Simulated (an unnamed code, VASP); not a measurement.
# AgBr: VASP beside the unnamed code

Aim: how closely do two programs agree when they are given the same cell, functional and k mesh? The cell is taken from a series of VASP runs on this material, whose earlier steps may have relaxed, scaled or displaced it; both programs get it as it stands.

Method: plane waves, with VASP 6.6.1 beside it; relaxation of cell and atoms at PBEsol, in the unnamed code.

**1. The structure**

Symmetry: Fm-3m, No. 225, cubic system. The conventional cell has a = 5.677 Å, b = 5.677 Å, c = 5.677 Å, α = 90.00°, β = 90.00°, γ = 90.00°. Nearest to Ag lie 6 Br at 2.84 Å. Br has 6 Ag at 2.84 Å nearest. Farther neighbours and most contacts between anions are not listed.

**2. The unnamed code: relaxation of cell and atoms, PBEsol**

The unnamed code runs on its default PAW (the set named soft_2) files.

The relaxed volume is the usual yardstick between codes: its relative difference is about their pressure difference at one cell divided by the bulk modulus.

The input, input.yaml:

```yaml
crystal:
  lattice:
    - [0.0, 2.8382727682, 2.8382727682]
    - [2.8382727682, 0.0, 2.8382727682]
    - [2.8382727682, 2.8382727682, 0.0]
  atoms:
    - { symbol: Ag, position: [0.0, 0.0, 0.0] }
    - { symbol: Br, position: [0.5, 0.5, 0.5] }
hamiltonian:
  xc: pbesol
  pseudopotentials: { kind: paw }
kpoints:
  mp_grid: { grid: [6, 6, 6] }
scf:
  occupations: { method: gaussian, width: 0.03 }
relax:
  f_tol: 0.01
  max_steps: 60
  cell: { stress_tol: 0.05 }
output:
  forces: true
  stress: true
```

The run is started by

```bash
$ dft run input.yaml --threads 4 --pin off --max-ram 9216MiB --backend cpu --events-out ev --progress --plain --runs-dir out
```

Numbers of over 12 decimals in the logs are rounded to 6 here.

Output:

```text
Engine: dft, x86_64-unknown-linux-gnu
Pseudopotentials: kind: paw
Pseudopotential: Ag, paw, valence charge 19, recommended cutoff 420 eV (normal), Ag.paw
Pseudopotential: Br, paw, valence charge 7, recommended cutoff 420 eV (normal), Br.paw
Functional definition: PBEsol
  exchange = pbesol_x
  correlation = pbesol_c
Crystal: 2 atoms, lattice volume = 45.729 Å³
Basis set: ecut = 420 eV, 893 PW (Γ), exchange–correlation on 54×54×54 points (8 copies of the dense FFT grid, shifted against one another)
Bands: 17, of which v1, the nominal top of the filled ones, is band 13 counted from 1 (12 counted from 0)
Symmetry: 48 space group operations
Space group: Fm-3m (ITA 225), of the structure as read, at distance tolerance 3.6e-5 Å
k-points: 16 of 216
Non-local potential: Ag, projectors of the file, l = 0: 3, l = 1: 2, l = 2: 2, l = 3: 1
Non-local potential: Br, projectors of the file, l = 0: 2, l = 1: 2, l = 2: 2
PAW form: soft (Blöchl's): semilocal exchange-correlation on the pseudo side does not see the compensation charge
PAW frozen core: Ag, regenerated for the run's functional, and the local potential with it (the file was generated under x = pbe(κ = 0.804, μ = 0.219515), c = pbe(β = 0.066725))
PAW frozen core: Br, regenerated for the run's functional, and the local potential with it (the file was generated under x = pbe(κ = 0.804, μ = 0.219515), c = pbe(β = 0.066725))
PAW one-centre angular grid: Ag, 590 points (default); XC on 64 Gauss nodes
PAW one-centre angular grid: Br, 110 points (default); XC on 64 Gauss nodes
Initial density: superposition of atomic densities (neutral atoms: chi_scale 0, normalization atom), corrected by the library's trained network
Initial wavefunctions: pseudopotential atomic-orbital guess
Functional: x = pbesol(κ = 0.804, μ = 0.123457), c = pbesol(β = 0.046)
SCF iter   1: F=—  HF=-10259.252913 eV  |F-HF|=—  |Δ(HF+E_count)|=         —  Δρ=6.01e-3  dr2=1.64e-2  ethr=1.77e-3  ⟨swp⟩=5.2  Hψ=1320  notcnv=0
preconditioner: auto → none  [insulator: Δε(μ)=0.428 eV  Ē_g=10.608 eV  σ=0.030 eV  W_gap=1.00  n_scr=14 (ndim 8)  ℏωp=23.3 eV  f_vac=0.019  D(μ)=0.00/eV (n_scr^D=0)  ε∞_Penn≈5.8]
SCF iter   2: F=—  HF=-10259.249891 eV  |F-HF|=—  |Δ(HF+E_count)|=   3.02e-3  Δρ=2.41e-3  dr2=1.87e-3  ethr=6.31e-5  ⟨swp⟩=2.8  Hψ=647  notcnv=0
SCF iter   3: F=—  HF=-10259.249417 eV  |F-HF|=—  |Δ(HF+E_count)|=   4.74e-4  Δρ=8.32e-4  dr2=2.23e-4  ethr=7.18e-6  ⟨swp⟩=2.2  Hψ=479  notcnv=0
SCF iter   4: F=—  HF=-10259.249386 eV  |F-HF|=—  |Δ(HF+E_count)|=   3.09e-5  Δρ=3.35e-4  dr2=2.57e-5  ethr=8.59e-7  ⟨swp⟩=2.2  Hψ=366  notcnv=0
SCF iter   5: F=—  HF=-10259.249385 eV  |F-HF|=—  |Δ(HF+E_count)|=   1.26e-6  Δρ=3.73e-5  dr2=3.15e-7  ethr=9.89e-8  ⟨swp⟩=1.8  Hψ=335  notcnv=0
SCF iter   6: F=-10259.249385 eV  HF=-10259.249385 eV  |F-HF|=2.22e-10  |Δ(HF+E_count)|=   1.37e-7  Δρ=2.73e-6  dr2=2.49e-9  ethr=3.85e-10  ⟨swp⟩=4.9  Hψ=999  notcnv=0
SCF 1 converged in 6 iterations: F = -10259.249385 eV  dr2 = 2.49e-9
  greatest PAW one-centre occupation: 1.001 electrons in one spin orbital (limit 2), on the Ag atom at site 0 (counted from 0), in its partial waves of l = 0
relax step   1: F+E_penalty+E_count = -10259.24938508 eV  Δ(F+E_penalty+E_count) = +0.000e0 eV  max|allowed force component| = 9.466e-30 eV/Å  Δτ_max = 0.0000 Å  P = -0.038 GPa  Ω = 45.729 Å³  (6 SCF iters, dr2 threshold 1.00e-7 eV, accepted)
Initial density: handed on by an earlier stage of this run
Initial wavefunctions: pseudopotential atomic-orbital guess (no wavefunctions were taken with the density)
iter 1 solved again at ethr=3.97e-8 eV; its pass at ethr=3.10e-3 eV (dr2=1.03e-5 eV) is discarded
SCF iter   1: F=—  HF=-10259.249367 eV  |F-HF|=—  |Δ(HF+E_count)|=         —  Δρ=2.71e-6  dr2=2.53e-9  ethr=3.97e-8  ⟨swp⟩=4.1  Hψ=2241  notcnv=0
preconditioner: auto → none  [insulator: Δε(μ)=0.498 eV  Ē_g=10.665 eV  σ=0.030 eV  W_gap=1.00  n_scr=14 (ndim 8)  ℏωp=23.3 eV  f_vac=0.014  D(μ)=0.00/eV (n_scr^D=0)  ε∞_Penn≈5.8]
SCF iter   2: F=—  HF=-10259.249385 eV  |F-HF|=—  |Δ(HF+E_count)|=   1.80e-5  Δρ=1.47e-6  dr2=5.21e-10  ethr=9.71e-12  ⟨swp⟩=3.1  Hψ=620  notcnv=0
SCF iter   3: F=—  HF=-10259.249385 eV  |F-HF|=—  |Δ(HF+E_count)|=  2.20e-10  Δρ=7.83e-7  dr2=1.60e-10  ethr=2.00e-12  ⟨swp⟩=2.2  Hψ=422  notcnv=0
SCF iter   4: F=-10259.249385 eV  HF=-10259.249385 eV  |F-HF|=1.82e-12  |Δ(HF+E_count)|=  1.09e-10  Δρ=9.58e-8  dr2=2.77e-12  ethr=1.00e-12  ⟨swp⟩=4.9  Hψ=1389  notcnv=0
SCF 2 converged in 4 iterations: F = -10259.249385 eV  dr2 = 2.77e-12
relax step   2: F+E_penalty+E_count = -10259.24938508 eV  Δ(F+E_penalty+E_count) = -7.076e-10 eV  max|allowed force component| = 1.118e-29 eV/Å  Δτ_max = 0.0000 Å  P = -0.038 GPa  Ω = 45.729 Å³  stress off target by 3.80e-2 GPa  SCF on the basis re-selected at this cell (its energy is not comparable with the rows above)  (4 SCF iters)
basis re-selected at this cell: Δ(F+E_penalty+E_count) = -7.076e-10 eV, ΔP = +0.000 GPa vs the last step (what re-selecting the basis moved, of the pressure what is left beyond the Pulay correction that the steps carried, after the strain that the cell walked since its last selection, with what the two solves' SCF thresholds leave and, on support functions, any second-order correction that the steps lacked; it is no  [...]
SCF converged after 4 iterations
Free energy (F): -10259.249385 eV
Harris-Foulkes:  -10259.249385 eV  (|F-HF|=1.82e-12)
Internal energy: -10259.249385 eV  (E = F + TS)
E sigma→0 (E₀):  -10259.249385 eV
Fermi energy:    8.909578 eV
--- Per-component energies (eV) ---
  E_band       = -353.772679
  E_kinetic    = 661.505016
  E_local      = -3275.470147  (includes V_loc(G=0)·N_el)
  E_nonlocal   = 156.720085
  E_hartree    = 1433.595525
  E_xc         = -443.293099
  E_vxc        = -335.743686  (∫ρ·V_xc dr)
  E_paw        = -6040.839872  (= ΣΔE_a)
  E_vpaw       = -427.975273  (= ΣTr[D̂ρ^β])
  E_aug_tail   = 0.000306  (compensation charges beyond the density's cutoff)
  E_ewald      = -2751.882209
  E_core_change = 0.415009  (= ΣΔE_core)
  E_smearing   = -0.000000  (= −TS)
  E_closure    = 0.000000  (closes the sum)
  Σ components = -10259.249385   (vs F -10259.249385, Δ=0.00e0)
--- Forces (eV/Å), atoms counted from 1 ---
  atom   1  Ag    -0.00000000     0.00000000     0.00000000
  atom   2  Br     0.00000000    -0.00000000     0.00000000
  max |Σ_I F_I| component: 3.68e-30 eV/Å
--- Stress (GPa, compression-positive) ---
       -0.037980       0.000000       0.000000
        0.000000      -0.037980       0.000000
       -0.000000       0.000000      -0.037980
  P = ⅓ Tr σ = -0.0380 GPa (-0.380 kbar)
--- Relaxed structure (1 steps of the walk, 1 accepted, 1 SCFs on fresh bases) ---
  F+E_penalty+E_count = -10259.24938508 eV   max|allowed force component| = 1.118e-29 eV/Å   (the final SCF, on the basis selected at the relaxed cell)
  cell:  # Å, volume = 45.7291 Å³
    - [0.0, 2.8382727682, 2.8382727682]
    - [2.8382727682, 0.0, 2.8382727682]
    - [2.8382727682, 2.8382727682, 0.0]
  atoms:
    - { symbol: Ag, position: [0.0, 0.0, 0.0] }
    - { symbol: Br, position: [0.500000, 0.500000, 0.500000] }
```

The job ended after 0.68 s (4 threads of Intel Xeon Platinum 8375C at 2.90GHz (Ice Lake), shared host; peak memory 0.34 GiB).

**3. VASP: relaxation of cell and atoms, PBEsol**

The same cell, functional, mesh and smearing now go to VASP, with its own data sets and cutoff.

Lines of VASP's logs that name or quote its potential files are left out.

The input, INCAR:

```
SYSTEM = AgBr
PREC = Accurate
ENCUT = 450
EDIFF = 1E-06
NELM = 100
ISMEAR = 0
SIGMA = 0.03
LREAL = .FALSE.
ALGO = Normal
GGA = PS
NBANDS = 15
LASPH = .TRUE.
LORBIT = 11
LWAVE = .FALSE.
LCHARG = .FALSE.
KPAR = 4
IBRION = 2
NSW = 50
ISIF = 3
EDIFFG = -0.006
```

The input, POSCAR:

```
AgBr
1.0
    0.0000000000      2.8382727682      2.8382727682
    2.8382727682      0.0000000000      2.8382727682
    2.8382727682      2.8382727682      0.0000000000
Ag Br
1 1
Direct
    0.0000000000      0.0000000000      0.0000000000
    0.5000000000      0.5000000000      0.5000000000
```

The input, KPOINTS:

```
Automatic mesh
0
Gamma
6 6 6
0 0 0
```

PAW data sets: Ag and Br (PBE family, release 64).

The run is started by

```bash
$ mpirun -np 4 vasp_std
```

Output:

```text
[banner, memory and clock lines left out]
running    4 mpi-ranks, on    1 nodes
 distrk:  each k-point on    1 cores,    4 groups
 distr:  one band on    1 cores,    1 groups

 POSCAR found type information on POSCAR AgBr
 POSCAR found :  2 types and       2 ions
|                                                                             |
|               ----> ADVICE to this user running VASP <----                  |
|                                                                             |
|     You enforced a specific xc type in the INCAR file but a different       |
|     [... a line on the potential file left out ...]
|     I HOPE YOU KNOW WHAT YOU ARE DOING!                                     |
|                                                                             |

 LDA part: xc-table for (Slater+PW92), standard interpolation
 POSCAR, INCAR and KPOINTS ok, starting setup
 FFT: planning ... GRIDC
 FFT: planning ... GRID_SOFT
 FFT: planning ... GRID
 WAVECAR not read
 entering main loop
       N       E                     dE             d eps       ncg     rms          rms(c)
DAV:   1     0.902414622815E+02    0.90241E+02   -0.77552E+03   496   0.946E+02
DAV:   2    -0.262407119835E+01   -0.92866E+02   -0.86916E+02   564   0.217E+02
DAV:   3    -0.580927891568E+01   -0.31852E+01   -0.31697E+01   564   0.410E+01
DAV:   4    -0.582565470567E+01   -0.16376E-01   -0.16374E-01   599   0.330E+00
DAV:   5    -0.582580009131E+01   -0.14539E-03   -0.14538E-03   585   0.306E-01    0.692E+00
DAV:   6    -0.570011406293E+01    0.12569E+00   -0.28543E-01   522   0.754E+00    0.450E+00
DAV:   7    -0.569706439145E+01    0.30497E-02   -0.49567E-02   550   0.154E+00    0.182E+00
DAV:   8    -0.569630767937E+01    0.75671E-03   -0.30668E-03   557   0.590E-01    0.282E-01
DAV:   9    -0.569625575414E+01    0.51925E-04   -0.36671E-04   592   0.238E-01    0.412E-02
DAV:  10    -0.569626055548E+01   -0.48013E-05   -0.17829E-05   564   0.579E-02    0.180E-02
DAV:  11    -0.569626417524E+01   -0.36198E-05   -0.63818E-06   564   0.210E-02    0.634E-03
DAV:  12    -0.569626384543E+01    0.32980E-06   -0.46557E-07   359   0.728E-03
   1 F= -.56962638E+01 E0= -.56962638E+01  d E =-.569626E+01
 curvature:   0.00 expect dE= 0.000E+00 dE for cont linesearch  0.000E+00
 trial: gam= 0.00000 g(F)=  0.188E-60 g(S)=  0.233E-04 ort = 0.000E+00 (trialstep = 0.100E+01)
 search vector abs. value=  0.233E-04
 bond charge predicted
       N       E                     dE             d eps       ncg     rms          rms(c)
DAV:   1    -0.569657692678E+01   -0.31275E-03   -0.50230E-03   480   0.731E-01    0.113E-01
DAV:   2    -0.569629670692E+01    0.28022E-03   -0.71649E-04   494   0.330E-01    0.376E-02
DAV:   3    -0.569627805986E+01    0.18647E-04   -0.43016E-05   550   0.476E-02    0.250E-02
DAV:   4    -0.569627708305E+01    0.97680E-06   -0.38346E-06   557   0.149E-02
   2 F= -.56962771E+01 E0= -.56962771E+01  d E =-.132376E-04
 trial-energy change:   -0.000013  1 .order   -0.000014   -0.000023   -0.000005
 step:   1.2727(harm=  1.2727)  dis= 0.00000  next Energy=    -5.696279 (dE=-0.148E-04)
 reached required accuracy - stopping structural energy minimisation
```

Parts of OUTCAR (step 3):

```text
ion  position               nearest neighbor table
   1  0.000  0.000  0.000-   2 2.84   2 2.84   2 2.84   2 2.84   2 2.84   2 2.84
   2  0.500  0.500  0.500-   1 2.84   1 2.84   1 2.84   1 2.84   1 2.84   1 2.84

  LATTYP: Found a face centered cubic cell.
 ALAT       =     5.6765455364

 Subroutine GETGRP returns: Found 48 space group operations
 (whereof 48 operations were pure point group operations)

The static configuration has the point symmetry O_h .

 Found     16 irreducible k-points:

   k-points           NKPTS =     16   k-points in BZ     NKDIM =     16   number of bands    NBANDS=     15

   dimension x,y,z NGX =    28 NGY =   28 NGZ =   28
   dimension x,y,z NGXF=    56 NGYF=   56 NGZF=   56

   ENCUT  =  450.0 eV  33.07 Ry    5.75 a.u.   6.94  6.94  6.94*2*pi/ulx,y,z

   NELECT =      18.0000    total number of electrons

 k-points in reciprocal lattice and weights: Automatic mesh
   0.00000000  0.00000000  0.00000000       0.005
   0.16666667  0.00000000  0.00000000       0.037
   0.33333333  0.00000000  0.00000000       0.037
   0.50000000  0.00000000  0.00000000       0.019
   0.16666667  0.16666667  0.00000000       0.028
   0.33333333  0.16666667  0.00000000       0.111
   0.50000000  0.16666667  0.00000000       0.111
  -0.33333333  0.16666667  0.00000000       0.111
  -0.16666667  0.16666667  0.00000000       0.056
[...]
-0.33333333  0.33333333  0.16666667       0.111
  -0.33333333  0.50000000  0.16666667       0.056

 average (electrostatic) potential at core
       1 -73.3705       2 -61.7524

 E-fermi :   4.0771

 k-point     1 :       0.0000    0.0000    0.0000
  band No.  band energies     occupation
    ...
      5       0.9573      2.00000
      6       0.9573      2.00000
      7       1.8606      2.00000
      8       1.8606      2.00000
      9       1.8606      2.00000
     10       4.4347      0.00000
     11      13.7381      0.00000
     12      13.7381      0.00000
     13      13.7381      0.00000
     14      14.7449      0.00000
    ...

 k-point     2 :       0.1667    0.0000    0.0000
  band No.  band energies     occupation
    ...
      5       1.0391      2.00000
      6       1.0391      2.00000
      7       1.4488      2.00000
      8       2.6125      2.00000
      9       2.6125      2.00000
     10       5.8146      0.00000
     11      11.8068      0.00000
     12      12.9684      0.00000
     13      12.9684      0.00000
     14      14.8291      0.00000
    ...

 k-point     3 :       0.3333    0.0000    0.0000
  band No.  band energies     occupation
    ...
      5       1.2107      2.00000
      6       1.2107      2.00000
      7       1.5522      2.00000
      8       3.5336      2.00000
      9       3.5336      2.00000
     10       7.2688      0.00000
     11      10.5537      0.00000
     12      11.2269      0.00000
     13      11.2269      0.00000
     14      15.1397      0.00000
    ...

  Total       -0.0038451     -0.0038451     -0.0038451      0.0000000      0.0000000     -0.0000000
  in kB       -0.1348947     -0.1348947     -0.1348947      0.0000000      0.0000000     -0.0000000
  external PRESSURE =      -0.1348947 kB  Pullay stress =       0.0000000 kB

  energy-cutoff  :      450.00
  volume of cell :       45.67
      direct lattice vectors                 reciprocal lattice vectors
    -0.000000000  2.837044272  2.837044272    -0.176239759  0.176239759  0.176239759
     2.837044272  0.000000000  2.837044272     0.176239759 -0.176239759  0.176239759
     2.837044272  2.837044272 -0.000000000     0.176239759  0.176239759 -0.176239759

 POSITION                                       TOTAL-FORCE (eV/Angst)
 -----------------------------------------------------------------------------------
      2.83704      0.00000      2.83704        -0.000000      0.000000      0.000000
      2.83704      2.83704      2.83704         0.000000     -0.000000     -0.000000
 -----------------------------------------------------------------------------------
    total drift:                                0.000000      0.000000      0.000000

  FREE ENERGIE OF THE ION-ELECTRON SYSTEM (eV)
  ---------------------------------------------------
  free  energy   TOTEN  =        -5.6962770831 eV

  energy  without entropy=       -5.6962770831  energy(sigma->0) =       -5.69627708

 reached required accuracy - stopping structural energy minimisation

 total charge
# of ion       s       p       d       tot
------------------------------------------
    1        0.240   0.169   9.338   9.747
    2        1.609   3.173   0.032   4.814
--------------------------------------------------
tot          1.849   3.342   9.370  14.560

[... 3 further parts left out ...]
```

**4. Side by side**

Known differences besides the potentials themselves: both relaxations stop at a tolerance, which leaves soft axes loose, and VASP keeps its plane-wave basis; the data sets hold 26 valence electrons in the unnamed code (default PAW (the set named soft_2) files) and 18 in VASP; the cutoff is 420 eV in the unnamed code and 450 eV in VASP; the unnamed code makes its cores anew for this functional, VASP keeps those of its PBE data sets; the unnamed code adds a Pulay correction to the stress that steers its cell, VASP none. Total energies have different zeros and are not compared.

Both answers:

```csv
quantity,unnamed code,VASP,difference
volume (Å³),45.73,45.67,+0.13 %
"edge a after relaxation, in the typed setting (Å)",4.014,4.012,+0.04 %
```

The walks stopped with -0.04 GPa left in the unnamed code and -0.01 GPa in VASP; each walk ends within a tolerance, so the volume difference is uncertain by about these residues over the bulk modulus, most in soft cells.

**5. Summary of results**

| Item | Value |
| --- | --- |
| difference in volume (relaxation of cell and atoms, PBEsol) | 0.13 % |

What this shows: The difference in volume is 0.13 % (relaxation of cell and atoms, PBEsol), within the 1.2 % picked in this series as the mark of a large difference, as far as the stopping tolerances let one tell. 1 further run of this series is not shown here. Such differences can come from data sets, numerical settings and the points named under the comparisons, not from the functional's error against experiment.

[Lines on the potential files, build, host, timing and source positions are cut from VASP's logs without a mark.]

[Logs are printed without paths, hosts, clocks, repeated set-up lines and the standing remarks that a program may print on its own settings, such as how far it seeks lower states.]

[Hosts, paths, dates, database ids (printed as entryN), source tags and the programs' standing remarks are cut or masked in the printed files.]
